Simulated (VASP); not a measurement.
# CsO (Immm) in VASP: further runs

Runs on CsO. Level: r2SCAN. Tasks: single point.

All numbers are computed with VASP 6.6.1; they aren't measurements. Logs are shortened: lines on timing, memory, paths and dates and some standing lists are left out, and cuts for length are marked.

### 1 The cell of the first run

The structure is orthorhombic, space group Immm (No. 71). Conventional cell: a = 4.209 Å, b = 6.321 Å, c = 7.435 Å, α = 90.00°, β = 90.00°, γ = 90.00°. Within 3.8 Å of Cs (site symmetry mm2) lie 6 O at 2.90 to 3.05 Å and 6 Cs at 3.71 to 3.80 Å. O (site symmetry m2m) has 1 O at 1.49 Å within 2.0 Å.

### 2 Single point, r2SCAN (volume scaled by 0.94, then relaxed in part)

POSCAR

```
CsO
1.0
   -2.1044911212      3.1603464825      3.7174510244
    2.1044911212     -3.1603464825      3.7174510244
    2.1044911212      3.1603464825     -3.7174510244
Cs O
2 2
Direct
    0.2502256847      0.2502256847      0.0000000000
    0.7497743153      0.7497743153      0.0000000000
    0.6179754754      0.0000000000      0.6179754754
    0.3820245246      0.0000000000      0.3820245246
```

INCAR.step1

```
SYSTEM = CsO
ALGO = Normal ; EDIFF = 1E-4
ENCUT = 520 ; GGA = PE
ISMEAR = 0 ; LASPH = .TRUE.
LCHARG = .FALSE. ; LREAL = .FALSE.
LWAVE = .TRUE. ; NBANDS = 23
NELM = 100 ; PREC = Accurate
SIGMA = 0.02
```

INCAR.step2

```
SYSTEM = CsO
ALGO = Normal ; EDIFF = 1E-6
ENCUT = 520 ; ISIF = 2
ISMEAR = 0 ; ISTART = 1
LASPH = .TRUE. ; LCHARG = .FALSE.
LMIXTAU = .TRUE. ; LREAL = .FALSE.
LWAVE = .FALSE. ; METAGGA = R2SCAN
NBANDS = 23 ; NELM = 100
PREC = Accurate ; SIGMA = 0.02
```

KPOINTS

```
k-points
0
G
  8 8 8
  0 0 0
```

Potentials or basis: VASP PAW PBE potentials, release 64 (Cs_sv, O).

The run is started by

```
cat potpaw_PBE.64/Cs_sv/POTCAR potpaw_PBE.64/O/POTCAR > POTCAR
cp INCAR.step1 INCAR
mpirun -np 1 vasp_std > vasp.out
cp INCAR.step2 INCAR
mpirun -np 1 vasp_std > vasp.out
```

OUTCAR:

```text
SYSTEM = CsO
   EDIFF = 1E-6
   ENCUT = 520
   ISIF = 2
   ISMEAR = 0
   ISTART = 1
   LASPH = .TRUE.
   LREAL = .FALSE.
   METAGGA = R2SCAN
   NELM = 100
   PREC = Accurate

 ion  position               nearest neighbor table
   1  0.250  0.250  0.000-
   2  0.750  0.750  0.000-
   3  0.618  0.000  0.618-   4 1.49
   4  0.382  0.000  0.382-   3 1.49

  LATTYP: Found a body centered orthorhombic cell.
 ALAT       =     4.2089822424
 B/A-ratio  =     1.5017152844
 C/A-ratio  =     1.7664370198

  Lattice vectors:

 A1 = (  -2.1044911212,   3.1603464825,   3.7174510244)
 A2 = (   2.1044911212,  -3.1603464825,   3.7174510244)
 A3 = (   2.1044911212,   3.1603464825,  -3.7174510244)

Analysis of symmetry for initial positions (statically):
=====================================================================
 Subroutine PRICEL returns:
 Original cell was already a primitive cell.

 Routine SETGRP: Setting up the symmetry group for a
 body centered orthorhombic supercell.

 Subroutine GETGRP returns: Found  8 space group operations
 (whereof  8 operations were pure point group operations)
 out of a pool of  8 trial point group operations.

The static configuration has the point symmetry D_2h.

Analysis of symmetry for dynamics (positions and initial velocities):
=====================================================================
 Subroutine PRICEL returns:
 Original cell was already a primitive cell.

 Routine SETGRP: Setting up the symmetry group for a
 body centered orthorhombic supercell.

 Subroutine GETGRP returns: Found  8 space group operations
 (whereof  8 operations were pure point group operations)
 out of a pool of  8 trial point group operations.

The dynamic configuration has the point symmetry D_2h.

 Subroutine INISYM returns: Found  8 space group operations
 (whereof  8 operations are pure point group operations),
 and found     1 'primitive' translations

----------------------------------------------------------------------------------------

                                     Primitive cell

  volume of cell :      98.8979

  direct lattice vectors                    reciprocal lattice vectors
    -2.104491121  3.160346483  3.717451024     0.000000000  0.158210501  0.134500763
[... 86 lines left out ...]
   LSORBIT =      F    spin-orbit coupling
   LASPH  =      T    aspherical Exc in radial PAW
   ENCUT  =  520.0 eV  38.22 Ry    6.18 a.u.   9.88  9.88  9.88*2*pi/ulx,y,z
   NELM   =    100;   NELMIN=  2; NELMDL=  0     # of ELM steps
   EDIFF  = 0.1E-05   stopping-criterion for ELM
   LREAL  =      F    real-space projection
   EDIFFG = 0.1E-04   stopping-criterion for IOM
   NSW    =      0    number of steps for IOM
   IBRION =     -1    ionic relax: 0-MD 1-quasi-New 2-CG
   NFREE  =      0    steps in history (QN), initial steepest desc. (CG)
   ISIF   =      2    stress and relaxation
   ISYM   =      2    0-nonsym 1-usesym 2-fastsym
   POTIM  = 0.5000    time-step for ionic-motion
   TEBEG  =    0.0;   TEEND  =   0.0 temperature during run
   PSTRESS=    0.0 pullay stress
   NELECT =      30.0000    total number of electrons
   NUPDOWN=      -1.0000    fix difference up-down
   EMIN   =  10.00;   EMAX   =-10.00  energy-range for DOS
   EFERMI =   0.00;   METHOD = LEGACY
   ISMEAR =     0;   SIGMA  =   0.02  broadening in eV -4-tet -1-fermi 0-gaus
   EFERMI_NEDOS =   21; number of points for ismear=-14 and -15
   IALGO  =     38    algorithm
   IMIX   =      4    mixing-type and parameters
     AMIX     =   0.40;   BMIX     =  1.00
     AMIX_MAG =   1.60;   BMIX_MAG =  1.00
  volume/ion in A,a.u.               =      24.72       166.85
  Fermi-wavevector in a.u.,A,eV,Ry     =   1.099984  2.078668 16.462560  1.209964
  Thomas-Fermi vector in A             =   2.236387
   LORBIT       =      0    0 simple, 1 ext, 2 COOP (PROOUT), +10 PAW based schemes
   METAGGA = R2SCAN    functional components
   LHFCALC =     F    Hartree Fock is set to
   AEXX    =    0.0000 exact exchange contribution
   IVDW    =     0    specifies the selected vdW correction
   LEPSILON=     F    determine dielectric tensor
   LRPA    =     F    only Hartree local field effects (RPA)
 non-spin polarized calculation
 Gauss-broadening in eV      SIGMA  =   0.02
  energy-cutoff  :      520.00
  volume of cell :       98.90
 maximum number of plane-waves:      2680
   NGX = 19   NGY = 19   NGZ = 19

 number of electron      30.0000002 magnetization

 Free energy of the ion-electron system (eV)
  ---------------------------------------------------
  ext. energy  EPLUGINS =         0.00000000
  ---------------------------------------------------
  free energy    TOTEN  =       -66.54981313 eV

  energy without entropy =      -66.54981313  energy(sigma->0) =      -66.54981313

 E-fermi :   2.6669     XC(G=0):  -9.3008

 val. band max:        2.5315039818   @ k =   0.0000   0.0000   0.0000
 cond. band min:       4.8069656601   @ k =   0.1250  -0.1250   0.1250
 fundamental gap:      2.2754616783
 Fermi energy:         2.6669428818

 k-point     1 :       0.0000    0.0000    0.0000
  band No.  band energies     occupation
      1     -20.5438      2.00000
      2     -19.6144      2.00000
      3     -18.7172      2.00000
      4     -12.8286      2.00000
      5      -7.3075      2.00000
      6      -6.9864      2.00000
[... 613 lines left out ...]
     22      10.2002      0.00000
     23      10.4202      0.00000

 [... further k-points ...]

------------------------ aborting loop because EDIFF is reached ----------------------------------------

  FORCE on cell =-STRESS in cart. coord.  units (eV):
  Direction    XX          YY          ZZ          XY          YZ          ZX
  --------------------------------------------------------------------------------------
  -------------------------------------------------------------------------------------
  Total        1.2904221      1.6354883      1.2764139      0.0000000      0.0000000      0.0000000
  in kB       20.9052479     26.4954313     20.6783104      0.0000000      0.0000000      0.0000000
  external PRESSURE =      22.6929965 kB  Pullay stress =       0.0000000 kB

 VOLUME and BASIS-vectors are now :
 -----------------------------------------------------------------------------
  energy-cutoff  :      520.00
  volume of cell :       98.90
      direct lattice vectors                 reciprocal lattice vectors
    -2.104491121  3.160346483  3.717451024     0.000000000  0.158210501  0.134500763
     2.104491121 -3.160346483  3.717451024     0.237587127  0.000000000  0.134500763
     2.104491121  3.160346483 -3.717451024     0.237587127  0.158210501  0.000000000

 POSITION                                       TOTAL-FORCE (eV/Angst)
 -----------------------------------------------------------------------------------
      0.00000      0.00000      1.86040        -0.000000      0.000000     -0.035948
      0.00000      0.00000      5.57450         0.000000     -0.000000      0.035948
      0.00000      3.90603      0.00000         0.000000      0.291093      0.000000
      0.00000      2.41466      0.00000        -0.000000     -0.291093      0.000000
 -----------------------------------------------------------------------------------
    total drift:                                0.000000      0.000000     -0.000000

  FREE ENERGIE OF THE ION-ELECTRON SYSTEM (eV)
  ---------------------------------------------------
  free  energy   TOTEN  =       -66.5498131291 eV

  energy  without entropy=      -66.5498131291  energy(sigma->0) =      -66.54981313
```

It took 11 min on 1 thread of Intel Xeon Platinum 8259CL at 2.50GHz (Skylake/Cascade Lake), shared host; peak memory 0.37 GiB.

Results:

```yaml
Free_energy: -66.5498 eV
Pressure: 2.3 GPa
Largest_force: 0.291 eV/Å
Band_gap_on_the_k_mesh: 2.28 eV, indirect (least direct gap 2.43 eV)
```

Forces on the atoms (eV/Å):
```
Cs   0.000  0.000 -0.036
Cs   0.000  0.000  0.036
O    0.000  0.291  0.000
O    0.000 -0.291  0.000
```

Stress tensor (GPa, compression positive):
```
2.09 0.00 0.00
0.00 2.65 0.00
0.00 0.00 2.07
```

Caveat: the cell differs from its parent crystal (volume scaled by 0.94, then relaxed in part); the PAW data sets were made with another functional, which shifts forces and pressure a little; spin-orbit coupling is left out, which moves the levels of the heavy elements.

### 3 Single point, r2SCAN

This run uses another cell than the first one, of 26.30 Å³/atom, 1.064 times its volume.

POSCAR

```
CsO
1.0
   -2.1577811440      3.2292994407      3.7747090957
    2.1577811440     -3.2292994407      3.7747090957
    2.1577811440      3.2292994407     -3.7747090957
Cs O
2 2
Direct
    0.2541964438      0.2541964438      0.0000000000
    0.7458035562      0.7458035562      0.0000000000
    0.6158649070      0.0000000000      0.6158649070
    0.3841350930      0.0000000000      0.3841350930
```

INCAR.step1

```
SYSTEM = CsO
  ALGO = Normal
  EDIFF = 1E-4
  ENCUT = 520
  GGA = PE
  ISMEAR = 0
  LASPH = .TRUE.
  LCHARG = .FALSE.
  LREAL = .FALSE.
  LWAVE = .TRUE.
  NBANDS = 23
  NELM = 100
  PREC = Accurate
  SIGMA = 0.02
```

INCAR.step2

```
SYSTEM = CsO
  ALGO = Normal
  EDIFF = 1E-6
  ENCUT = 520
  ISIF = 2
  ISMEAR = 0
  ISTART = 1
  LASPH = .TRUE.
  LCHARG = .FALSE.
  LMIXTAU = .TRUE.
  LREAL = .FALSE.
  LWAVE = .FALSE.
  METAGGA = R2SCAN
  NBANDS = 23
  NELM = 100
  PREC = Accurate
  SIGMA = 0.02
```

KPOINTS is that of step 2.

Potentials or basis: VASP PAW PBE potentials, release 64 (Cs_sv, O).

The run is started by

```
cat potpaw_PBE.64/Cs_sv/POTCAR potpaw_PBE.64/O/POTCAR > POTCAR
cp INCAR.step1 INCAR
mpirun -np 1 vasp_std > vasp.out
cp INCAR.step2 INCAR
mpirun -np 1 vasp_std > vasp.out
```

OUTCAR:

```text
SYSTEM = CsO
   EDIFF = 1E-6
   ENCUT = 520
   ISIF = 2
   ISMEAR = 0
   ISTART = 1
   LASPH = .TRUE.
   LREAL = .FALSE.
   METAGGA = R2SCAN
   NELM = 100
   PREC = Accurate

 ion  position               nearest neighbor table
   1  0.254  0.254  0.000-
   2  0.746  0.746  0.000-
   3  0.616  0.000  0.616-   4 1.50
   4  0.384  0.000  0.384-   3 1.50

  LATTYP: Found a body centered orthorhombic cell.
 ALAT       =     4.3155622880
 B/A-ratio  =     1.4965833999
 C/A-ratio  =     1.7493475213

  Lattice vectors:

 A1 = (  -2.1577811440,   3.2292994407,   3.7747090957)
 A2 = (   2.1577811440,  -3.2292994407,   3.7747090957)
 A3 = (   2.1577811440,   3.2292994407,  -3.7747090957)

Analysis of symmetry for initial positions (statically):
=====================================================================
 Subroutine PRICEL returns:
 Original cell was already a primitive cell.

 Routine SETGRP: Setting up the symmetry group for a
 body centered orthorhombic supercell.

 Subroutine GETGRP returns: Found  8 space group operations
 (whereof  8 operations were pure point group operations)
 out of a pool of  8 trial point group operations.

The static configuration has the point symmetry D_2h.

Analysis of symmetry for dynamics (positions and initial velocities):
=====================================================================
 Subroutine PRICEL returns:
 Original cell was already a primitive cell.

 Routine SETGRP: Setting up the symmetry group for a
 body centered orthorhombic supercell.

 Subroutine GETGRP returns: Found  8 space group operations
 (whereof  8 operations were pure point group operations)
 out of a pool of  8 trial point group operations.

The dynamic configuration has the point symmetry D_2h.

[... 117 lines left out ...]
   ISMEAR =     0;   SIGMA  =   0.02  broadening in eV -4-tet -1-fermi 0-gaus
   EFERMI_NEDOS =   21; number of points for ismear=-14 and -15
   IALGO  =     38    algorithm
   IMIX   =      4    mixing-type and parameters
     AMIX     =   0.40;   BMIX     =  1.00
     AMIX_MAG =   1.60;   BMIX_MAG =  1.00
  volume/ion in A,a.u.               =      26.30       177.50
  Fermi-wavevector in a.u.,A,eV,Ry     =   1.077529  2.036234 15.797291  1.161068
  Thomas-Fermi vector in A             =   2.213443
   LORBIT       =      0    0 simple, 1 ext, 2 COOP (PROOUT), +10 PAW based schemes
   METAGGA = R2SCAN    functional components
   LHFCALC =     F    Hartree Fock is set to
   AEXX    =    0.0000 exact exchange contribution
   IVDW    =     0    specifies the selected vdW correction
   LEPSILON=     F    determine dielectric tensor
   LRPA    =     F    only Hartree local field effects (RPA)
 non-spin polarized calculation
 Gauss-broadening in eV      SIGMA  =   0.02
  energy-cutoff  :      520.00
  volume of cell :      105.21
 maximum number of plane-waves:      2848
   NGX = 21   NGY = 21   NGZ = 21

 number of electron      30.0000004 magnetization

 Free energy of the ion-electron system (eV)
  ---------------------------------------------------
  ext. energy  EPLUGINS =         0.00000000
  ---------------------------------------------------
  free energy    TOTEN  =       -66.59351062 eV

  energy without entropy =      -66.59351062  energy(sigma->0) =      -66.59351062

 E-fermi :   2.3772     XC(G=0):  -8.9750

 val. band max:        2.2375149364   @ k =   0.0000   0.0000   0.0000
 cond. band min:       4.3723519916   @ k =   0.1250  -0.1250   0.1250
 fundamental gap:      2.1348370553
 Fermi energy:         2.3771529520

 k-point     1 :       0.0000    0.0000    0.0000
  band No.  band energies     occupation
      1     -20.7665      2.00000
      2     -20.0416      2.00000
      3     -18.9593      2.00000
      4     -13.0182      2.00000
      5      -7.5400      2.00000
      6      -7.3041      2.00000
[... 613 lines left out ...]
     22       9.6168      0.00000
     23       9.7963      0.00000

 [... further k-points ...]

------------------------ aborting loop because EDIFF is reached ----------------------------------------

  FORCE on cell =-STRESS in cart. coord.  units (eV):
  Direction    XX          YY          ZZ          XY          YZ          ZX
  --------------------------------------------------------------------------------------
  -------------------------------------------------------------------------------------
  Total        0.1576242      0.4546719      0.1204920      0.0000000      0.0000000      0.0000000
  in kB        2.4003488      6.9238793      1.8348886      0.0000000      0.0000000      0.0000000
  external PRESSURE =       3.7197056 kB  Pullay stress =       0.0000000 kB

 VOLUME and BASIS-vectors are now :
 -----------------------------------------------------------------------------
  energy-cutoff  :      520.00
  volume of cell :      105.21
      direct lattice vectors                 reciprocal lattice vectors
    -2.157781144  3.229299441  3.774709096     0.000000000  0.154832343  0.132460539
     2.157781144 -3.229299441  3.774709096     0.231719515  0.000000000  0.132460539
     2.157781144  3.229299441 -3.774709096     0.231719515  0.154832343  0.000000000

 POSITION                                       TOTAL-FORCE (eV/Angst)
 -----------------------------------------------------------------------------------
      0.00000      0.00000      1.91904        -0.000000     -0.000000     -0.036546
      0.00000      0.00000      5.63038         0.000000     -0.000000      0.036546
      0.00000      3.97762      0.00000        -0.000000      0.284753      0.000000
      0.00000      2.48097      0.00000        -0.000000     -0.284753      0.000000
 -----------------------------------------------------------------------------------
    total drift:                               -0.000000     -0.000000      0.000000

  FREE ENERGIE OF THE ION-ELECTRON SYSTEM (eV)
  ---------------------------------------------------
  free  energy   TOTEN  =       -66.5935106160 eV

  energy  without entropy=      -66.5935106160  energy(sigma->0) =      -66.59351062
```

OUTCAR.step1:

```text
SYSTEM = CsO
   EDIFF = 1E-4
   ENCUT = 520
   GGA = PE
   ISMEAR = 0
   LASPH = .TRUE.
   LREAL = .FALSE.
   NELM = 100
[... 852 lines left out ...]
      0.00000      0.00000      5.63038         0.000000     -0.000000      0.038980
      0.00000      3.97762      0.00000         0.000000      0.369085     -0.000000
      0.00000      2.48097      0.00000        -0.000000     -0.369085      0.000000
 -----------------------------------------------------------------------------------
    total drift:                               -0.000000     -0.000000      0.000000

  FREE ENERGIE OF THE ION-ELECTRON SYSTEM (eV)
  ---------------------------------------------------
  free  energy   TOTEN  =       -15.6477714162 eV

  energy  without entropy=      -15.6477714162  energy(sigma->0) =      -15.64777142
```

It took 11 min on 1 thread of AMD EPYC 9R45 (Zen 5), shared host; peak memory 0.35 GiB.

What came out:

* Free energy: -66.5935 eV
* Pressure: 0.4 GPa
* Largest force: 0.285 eV/Å
* Band gap on the k mesh: 2.13 eV, indirect (least direct gap 2.26 eV)

Forces on the atoms (eV/Å):
```
Cs   0.000  0.000 -0.037
Cs   0.000  0.000  0.037
O    0.000  0.285  0.000
O    0.000 -0.285  0.000
```

Stress tensor (GPa, compression positive):
```
0.24 0.00 0.00
0.00 0.69 0.00
0.00 0.00 0.18
```

Caveat: the PAW data sets were made with another functional, which shifts forces and pressure a little; spin-orbit coupling is left out, which moves the levels of the heavy elements. A k mesh can miss the band edges.

### 4 Single point, r2SCAN

This run uses another cell than the first one, of 26.30 Å³/atom, 1.064 times its volume.

POSCAR is that of step 3.

INCAR.step1

```
SYSTEM = CsO
  PREC = Accurate
  ENCUT = 520
  ISMEAR = 0
  SIGMA = 0.02
  LREAL = .FALSE.
  LASPH = .TRUE.
  NELM = 100
  NBANDS = 23
  GGA = PE
  ALGO = Normal
  EDIFF = 1E-4
  LWAVE = .TRUE.
  LCHARG = .FALSE.
```

INCAR.step2

```
SYSTEM = CsO
  PREC = Accurate
  ENCUT = 520
  EDIFF = 1E-7
  ISMEAR = 0
  SIGMA = 0.02
  LREAL = .FALSE.
  LASPH = .TRUE.
  NELM = 100
  ALGO = Normal
  ISIF = 2
  LWAVE = .FALSE.
  LCHARG = .TRUE.
  METAGGA = R2SCAN
  LMIXTAU = .TRUE.
  LELF = .TRUE.
  LVHAR = .TRUE.
  NBANDS = 23
  ISTART = 1
```

KPOINTS

```
regular mesh
0
G
  8 8 8
  0 0 0
```

The run is started by

```
cat potpaw_PBE.64/Cs_sv/POTCAR potpaw_PBE.64/O/POTCAR > POTCAR
cp INCAR.step1 INCAR
mpirun -np 1 vasp_std > vasp.out
cp INCAR.step2 INCAR
mpirun -np 1 vasp_std > vasp.out
```

Run time: 11 min. Hardware: 1 thread of AMD EPYC 9R45 (Zen 5), shared host; peak memory 0.35 GiB.

It converged, with:

- Free energy: -66.5935 eV
- Pressure: 0.4 GPa
- Largest force: 0.285 eV/Å
- Band gap on the k mesh: 2.13 eV, indirect (least direct gap 2.26 eV)

Forces on the atoms (eV/Å):
```
Cs   0.000  0.000 -0.036
Cs   0.000  0.000  0.036
O    0.000  0.285  0.000
O    0.000 -0.285  0.000
```

Stress tensor (GPa, compression positive):
```
0.23 0.00 0.00
0.00 0.68 0.00
0.00 0.00 0.17
```

Levels at points of the mesh, in eV from the valence-band top:
| k point | band 13 | band 14 | band 15 | band 16 | band 17 | band 18 |
| --- | --- | --- | --- | --- | --- | --- |
| (0.00, 0.00, 0.00) | -3.96 | -0.68 | 0.00 | 2.28 | 2.57 | 3.31 |
| (0.50, 0.00, 0.00) | -3.82 | -0.51 | -0.41 | 2.84 | 4.19 | 4.47 |
| (0.00, 0.50, 0.00) | -3.50 | -0.75 | -0.38 | 3.07 | 4.09 | 5.33 |
| (0.50, 0.50, 0.00) | -3.56 | -0.75 | -0.68 | 3.14 | 3.22 | 3.94 |
| (0.50, 0.50, 0.50) | -3.69 | -0.59 | -0.42 | 2.34 | 4.22 | 4.31 |

Caveat: the PAW data sets were made with another functional, which shifts forces and pressure a little; spin-orbit coupling is left out, which moves the levels of the heavy elements. r2SCAN opens gaps a little over a GGA but as a rule still falls short of measured ones.
